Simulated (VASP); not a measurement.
# GaN, energy along a vibration (SMASS = -2): which settings are enough?

GaN, Fm-3m (no. 225), atoms displaced along the mode, 2 atoms in the cell. LDA, energy along a line of displacements; PAW potentials Ga, N (LDA set). VASP 6.6.1.

Wanted: harmonic frequency within 1 %.

Space group without the displacement: Fm-3m (no. 225); Mode: optical mode at Gamma along [111].

POSCAR of the starting run:
```
GaN
1.0
    0.0000000000      2.1352350000      2.1352350000
    2.1352350000      0.0000000000      2.1352350000
    2.1352350000      2.1352350000      0.0000000000
Ga N
1 1
Direct
   -0.0018093297     -0.0018093297     -0.0018093297
    0.5090063466      0.5090063466      0.5090063466

    0.0019316721   0.0019316721   0.0019316721
   -0.0096153333  -0.0096153333  -0.0096153333
```

The series start from k mesh: 6 × 6 × 6; Cutoff (eV): 520; Step along the mode (Å): 0.02; Precision and projection: Accurate, reciprocal space. Each series keeps the choices made before it, and each single choice may use up half of a tolerance.

## k mesh

| k mesh | Harmonic frequency (THz) | Time (s) |
|---|---|---|
| 3 × 3 × 3 | 5.664 | 12 |
| 4 × 4 × 4 | 6.397 | 22 |
| 5 × 5 × 5 | 6.745 | 39 |
| 6 × 6 × 6 | 6.876 | 46 |
| 8 × 8 × 8 | 6.941 | 93 |
| 10 × 10 × 10 (reference) | 6.952 | 170 |

## Cutoff (eV)

| Cutoff (eV) | Harmonic frequency (THz) | Time (s) |
|---|---|---|
| 280 | 7.343 | 29 |
| 340 | 6.975 | 43 |
| 400 | 6.88 | 54 |
| 460 | 6.926 | 79 |
| 520 | 6.941 | 93 |
| 600 (reference) | 6.935 | 84 |

## Precision and projection

| Precision and projection | Harmonic frequency (THz) | Time (s) |
|---|---|---|
| Accurate, reciprocal space | 6.929 | 109 |
| Normal, reciprocal space | 6.925 | 44 |
| Normal, Auto | 7.056 | 74 |

## Question

The rows run from the loosest to the tightest (no order: precision and projection). For each series: choose the loosest value from which every tighter one stays within half of the tolerance; where there is no order, keep the first row unless others stay within half of the tolerance and take at least 30 % less time, and then take the fastest.

## Answer

- k mesh: 8 × 8 × 8
- Cutoff (eV): 460
- Precision and projection: Normal, reciprocal space

Also changed on the way, by series that aren't shown: Step along the mode (Å): 0.04.

## All choices together

| Input | Harmonic frequency (THz) | Time (s) |
|---|---|---|
| defaults on a coarse mesh (naive) | 6.414 | 4.6 |
| chosen settings | 6.925 | 44 |
| reference settings throughout | 6.941 | 211 |

The tolerance is met.

## The input

INCAR:
```
GGA = CA
PREC = Normal
ENCUT = 460
EDIFF = 1E-7
ALGO = Normal
LREAL = False
LASPH = True
ISMEAR = 0
SIGMA = 0.03
ISYM = 0
LWAVE = False
LCHARG = False
IBRION = 0
SMASS = -2
POTIM = 1
NSW = 9
NELMIN = 4
IWAVPR = 11
KPAR = 2
```

KPOINTS:
```
Automatic mesh
0
Gamma
  8 8 8
  0 0 0
```

POSCAR:
```
GaN
1.0
    0.0000000000      2.1352350000      2.1352350000
    2.1352350000      0.0000000000      2.1352350000
    2.1352350000      2.1352350000      0.0000000000
Ga N
1 1
Direct
   -0.0036186595     -0.0036186595     -0.0036186595
    0.5180126933      0.5180126933      0.5180126933

    0.0038633442   0.0038633442   0.0038633442
   -0.0192306666  -0.0192306666  -0.0192306666
```

Commands:
```
cat potpaw_LDA.64/Ga/POTCAR potpaw_LDA.64/N/POTCAR > POTCAR
mpirun -np 2 vasp_std > vasp.out
```

The chosen input took VASP 6.6.1 44 s on 2 cores (AMD EPYC 7R43 (Zen 3)), a shared host.
